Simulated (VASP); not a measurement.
# LiIn3 (I4/mmm) in VASP: single point with r2SCAN

Aim: the single point of LiIn3 with r2SCAN.

All numbers are computed with VASP 6.6.1; they aren't measurements. Logs are shortened: lines on timing, memory, paths and dates and some standing lists are left out, and cuts for length are marked.

### 1 The cell of the first run

Symmetry: I4/mmm, No. 139, tetragonal system. The conventional cell has a = 4.476 Å, b = 4.476 Å, c = 9.186 Å, α = 90.00°, β = 90.00°, γ = 90.00°. Within 4.2 Å of Li (site symmetry 4/mmm) lie 12 In at 3.17 to 3.21 Å. Within 4.2 Å of In (site symmetry -4m2) lie 8 In at 3.17 to 3.21 Å and 4 Li at 3.21 Å. Within 4.2 Å of In (site symmetry 4/mmm) lie 4 Li at 3.17 Å and 8 In at 3.21 Å.

### 2 Single point, r2SCAN

POSCAR reads:

```
LiIn3
1.0
   -2.2380160000      2.2380160000      4.5929780000
    2.2380160000     -2.2380160000      4.5929780000
    2.2380160000      2.2380160000     -4.5929780000
Li In
1 3
Direct
    0.0000000000      0.0000000000      0.0000000000
    0.7500000000      0.2500000000      0.5000000000
    0.2500000000      0.7500000000      0.5000000000
    0.5000000000      0.5000000000      0.0000000000
```

INCAR.step1 reads:

```
SYSTEM = LiIn3
ALGO = Normal
EDIFF = 1E-4
ENCUT = 520
GGA = PE
ISMEAR = -1
LASPH = .TRUE.
LCHARG = .FALSE.
LREAL = .FALSE.
LWAVE = .TRUE.
NBANDS = 29
NELM = 100
PREC = Accurate
SIGMA = 0.1
```

INCAR.step2 reads:

```
SYSTEM = LiIn3
ALGO = Normal
EDIFF = 1E-7
ENCUT = 520
ISIF = 2
ISMEAR = -1
ISTART = 1
LASPH = .TRUE.
LCHARG = .FALSE.
LMIXTAU = .TRUE.
LREAL = .FALSE.
LWAVE = .FALSE.
METAGGA = R2SCAN
NBANDS = 29
NELM = 100
PREC = Accurate
SIGMA = 0.1
```

KPOINTS reads:

```
k-points
0
G
  7 7 7
  0 0 0
```

Potentials or basis: VASP PAW PBE potentials, release 64 (Li_sv, In_d).

On the command line:

```sh
$ cat potpaw_PBE.64/Li_sv/POTCAR potpaw_PBE.64/In_d/POTCAR > POTCAR
$ cp INCAR.step1 INCAR
$ mpirun -np 1 vasp_std > vasp.out
$ cp INCAR.step2 INCAR
$ mpirun -np 1 vasp_std > vasp.out
```

OUTCAR:

```text
SYSTEM = LiIn3
   EDIFF = 1E-7
   ENCUT = 520
   ISIF = 2
   ISMEAR = -1
   ISTART = 1
   LASPH = .TRUE.
   LREAL = .FALSE.
   METAGGA = R2SCAN
   NELM = 100
   PREC = Accurate

 ion  position               nearest neighbor table
   1  0.000  0.000  0.000-   4 3.17   4 3.17   4 3.17   4 3.17   3 3.21   2 3.21   3 3.21   3 3.21
                             2 3.21   2 3.21   3 3.21   2 3.21
   2  0.750  0.250  0.500-   3 3.17   3 3.17   3 3.17   3 3.17   4 3.21   1 3.21   4 3.21   1 3.21
                             4 3.21   4 3.21   1 3.21   1 3.21
   3  0.250  0.750  0.500-   2 3.17   2 3.17   2 3.17   2 3.17   4 3.21   1 3.21   4 3.21   4 3.21
                             1 3.21   1 3.21   4 3.21   1 3.21
   4  0.500  0.500  0.000-   1 3.17   1 3.17   1 3.17   1 3.17   3 3.21   2 3.21   3 3.21   2 3.21
                             3 3.21   3 3.21   2 3.21   2 3.21

  LATTYP: Found a body centered tetragonal cell.
 ALAT       =     4.4760320000
 C/A-ratio  =     2.0522543181

  Lattice vectors:

 A1 = (  -2.2380160000,   2.2380160000,   4.5929780000)
 A2 = (   2.2380160000,  -2.2380160000,   4.5929780000)
 A3 = (   2.2380160000,   2.2380160000,  -4.5929780000)

Analysis of symmetry for initial positions (statically):
=====================================================================
 Subroutine PRICEL returns:
 Original cell was already a primitive cell.

 Routine SETGRP: Setting up the symmetry group for a
 body centered tetragonal supercell.

 Subroutine GETGRP returns: Found 16 space group operations
 (whereof 16 operations were pure point group operations)
 out of a pool of 16 trial point group operations.

The static configuration has the point symmetry D_4h.

Analysis of symmetry for dynamics (positions and initial velocities):
=====================================================================
 Subroutine PRICEL returns:
 Original cell was already a primitive cell.

 Routine SETGRP: Setting up the symmetry group for a
 body centered tetragonal supercell.

 Subroutine GETGRP returns: Found 16 space group operations
 (whereof 16 operations were pure point group operations)
 out of a pool of 16 trial point group operations.

The dynamic configuration has the point symmetry D_4h.

 Subroutine INISYM returns: Found 16 space group operations
 (whereof 16 operations are pure point group operations),
 and found     1 'primitive' translations

----------------------------------------------------------------------------------------

                                     Primitive cell

  volume of cell :      92.0197
[... 89 lines left out ...]
   LSORBIT =      F    spin-orbit coupling
   LASPH  =      T    aspherical Exc in radial PAW
   ENCUT  =  520.0 eV  38.22 Ry    6.18 a.u.  10.37 10.37 10.37*2*pi/ulx,y,z
   NELM   =    100;   NELMIN=  2; NELMDL=  0     # of ELM steps
   EDIFF  = 0.1E-06   stopping-criterion for ELM
   LREAL  =      F    real-space projection
   EDIFFG = 0.1E-05   stopping-criterion for IOM
   NSW    =      0    number of steps for IOM
   IBRION =     -1    ionic relax: 0-MD 1-quasi-New 2-CG
   NFREE  =      0    steps in history (QN), initial steepest desc. (CG)
   ISIF   =      2    stress and relaxation
   ISYM   =      2    0-nonsym 1-usesym 2-fastsym
   POTIM  = 0.5000    time-step for ionic-motion
   TEBEG  =    0.0;   TEEND  =   0.0 temperature during run
   PSTRESS=    0.0 pullay stress
   NELECT =      42.0000    total number of electrons
   NUPDOWN=      -1.0000    fix difference up-down
   EMIN   =  10.00;   EMAX   =-10.00  energy-range for DOS
   EFERMI =   0.00;   METHOD = LEGACY
   ISMEAR =    -1;   SIGMA  =   0.10  broadening in eV -4-tet -1-fermi 0-gaus
   EFERMI_NEDOS =   21; number of points for ismear=-14 and -15
   IALGO  =     38    algorithm
   IMIX   =      4    mixing-type and parameters
     AMIX     =   0.40;   BMIX     =  1.00
     AMIX_MAG =   1.60;   BMIX_MAG =  1.00
  volume/ion in A,a.u.               =      23.00       155.24
  Fermi-wavevector in a.u.,A,eV,Ry     =   1.260466  2.381935 21.616578  1.588774
  Thomas-Fermi vector in A             =   2.393974
   LORBIT       =      0    0 simple, 1 ext, 2 COOP (PROOUT), +10 PAW based schemes
   METAGGA = R2SCAN    functional components
   LHFCALC =     F    Hartree Fock is set to
   AEXX    =    0.0000 exact exchange contribution
   IVDW    =     0    specifies the selected vdW correction
   LEPSILON=     F    determine dielectric tensor
   LRPA    =     F    only Hartree local field effects (RPA)
 non-spin polarized calculation
  energy-cutoff  :      520.00
  volume of cell :       92.02
 maximum number of plane-waves:      2509
 NGX is ok and might be reduce to    42
   NGX = 21   NGY = 21   NGZ = 21

 number of electron      41.9999987 magnetization

 Free energy of the ion-electron system (eV)
  ---------------------------------------------------
  ext. energy  EPLUGINS =         0.00000000
  ---------------------------------------------------
  free energy    TOTEN  =       -70.90171419 eV

  energy without entropy =      -70.84555687  energy(sigma->0) =      -70.87363553

 E-fermi :   6.8363     XC(G=0): -10.6815

 val. band max:        6.7851317447   @ k =   0.1429   0.1429  -0.0000
 cond. band min:       6.8371013374   @ k =  -0.2857  -0.4286   0.2857
 fundamental gap:      0.0519695927
 Fermi energy:         6.8362570889

 k-point     1 :       0.0000    0.0000    0.0000
  band No.  band energies     occupation
      1     -42.0315      2.00000
      2      -8.7313      2.00000
      3      -8.5755      2.00000
      4      -8.5533      2.00000
      5      -8.4559      2.00000
      6      -8.4559      2.00000
[... 757 lines left out ...]
     28      15.2615      0.00000
     29      15.2661      0.00000

 [... further k-points ...]
[... 5 lines left out ...]
  --------------------------------------------------------------------------------------
  -------------------------------------------------------------------------------------
  Total       -0.0525538     -0.0525538      0.1564849      0.0000000     -0.0000000      0.0000000
  in kB       -0.9150278     -0.9150278      2.7245964      0.0000000     -0.0000000      0.0000000
  external PRESSURE =       0.2981802 kB  Pullay stress =       0.0000000 kB

 VOLUME and BASIS-vectors are now :
 -----------------------------------------------------------------------------
  energy-cutoff  :      520.00
  volume of cell :       92.02
      direct lattice vectors                 reciprocal lattice vectors
    -2.238016000  2.238016000  4.592978000     0.000000000  0.223412165  0.108861832
     2.238016000 -2.238016000  4.592978000     0.223412165  0.000000000  0.108861832
     2.238016000  2.238016000 -4.592978000     0.223412165  0.223412165  0.000000000

 POSITION                                       TOTAL-FORCE (eV/Angst)
 -----------------------------------------------------------------------------------
      0.00000      0.00000      0.00000         0.000000      0.000000     -0.000000
      0.00000      2.23802      2.29649        -0.000000      0.000000     -0.000000
      2.23802      0.00000      2.29649         0.000000     -0.000000      0.000000
      0.00000      0.00000      4.59298         0.000000      0.000000     -0.000000
 -----------------------------------------------------------------------------------
    total drift:                               -0.000000      0.000000      0.000000

  FREE ENERGIE OF THE ION-ELECTRON SYSTEM (eV)
  ---------------------------------------------------
  free  energy   TOTEN  =       -70.9017141854 eV

  energy  without entropy=      -70.8455568699  energy(sigma->0) =      -70.87363553
```

Wall time 11 min (1 thread of Intel Xeon Platinum 8259CL at 2.50GHz (Skylake/Cascade Lake), shared host); peak memory 0.33 GiB.

What came out:

| Quantity | Value |
| --- | --- |
| Free energy | -70.9017 eV |
| Band gap on the k mesh | zero (bands 21 and 22 overlap by 3.42 eV) |

Levels at points of the mesh, in eV from the Fermi level:
| k point | band 19 | band 20 | band 21 | band 22 | band 23 | band 24 |
| --- | --- | --- | --- | --- | --- | --- |
| (0.00, 0.00, 0.00) | -1.58 | -0.56 | -0.15 | -0.15 | 1.15 | 1.15 |

Caveat: the cutoff is under 1.25 times the usual one of these potentials, so pressure, stress and relaxed cells hold a basis-set (Pulay) error; the PAW data sets were made with another functional, which shifts forces and pressure a little; spin-orbit coupling is left out, which moves the levels of the heavy elements.

The gap in the log of VASP goes by the Fermi energy; the results here count the filled bands.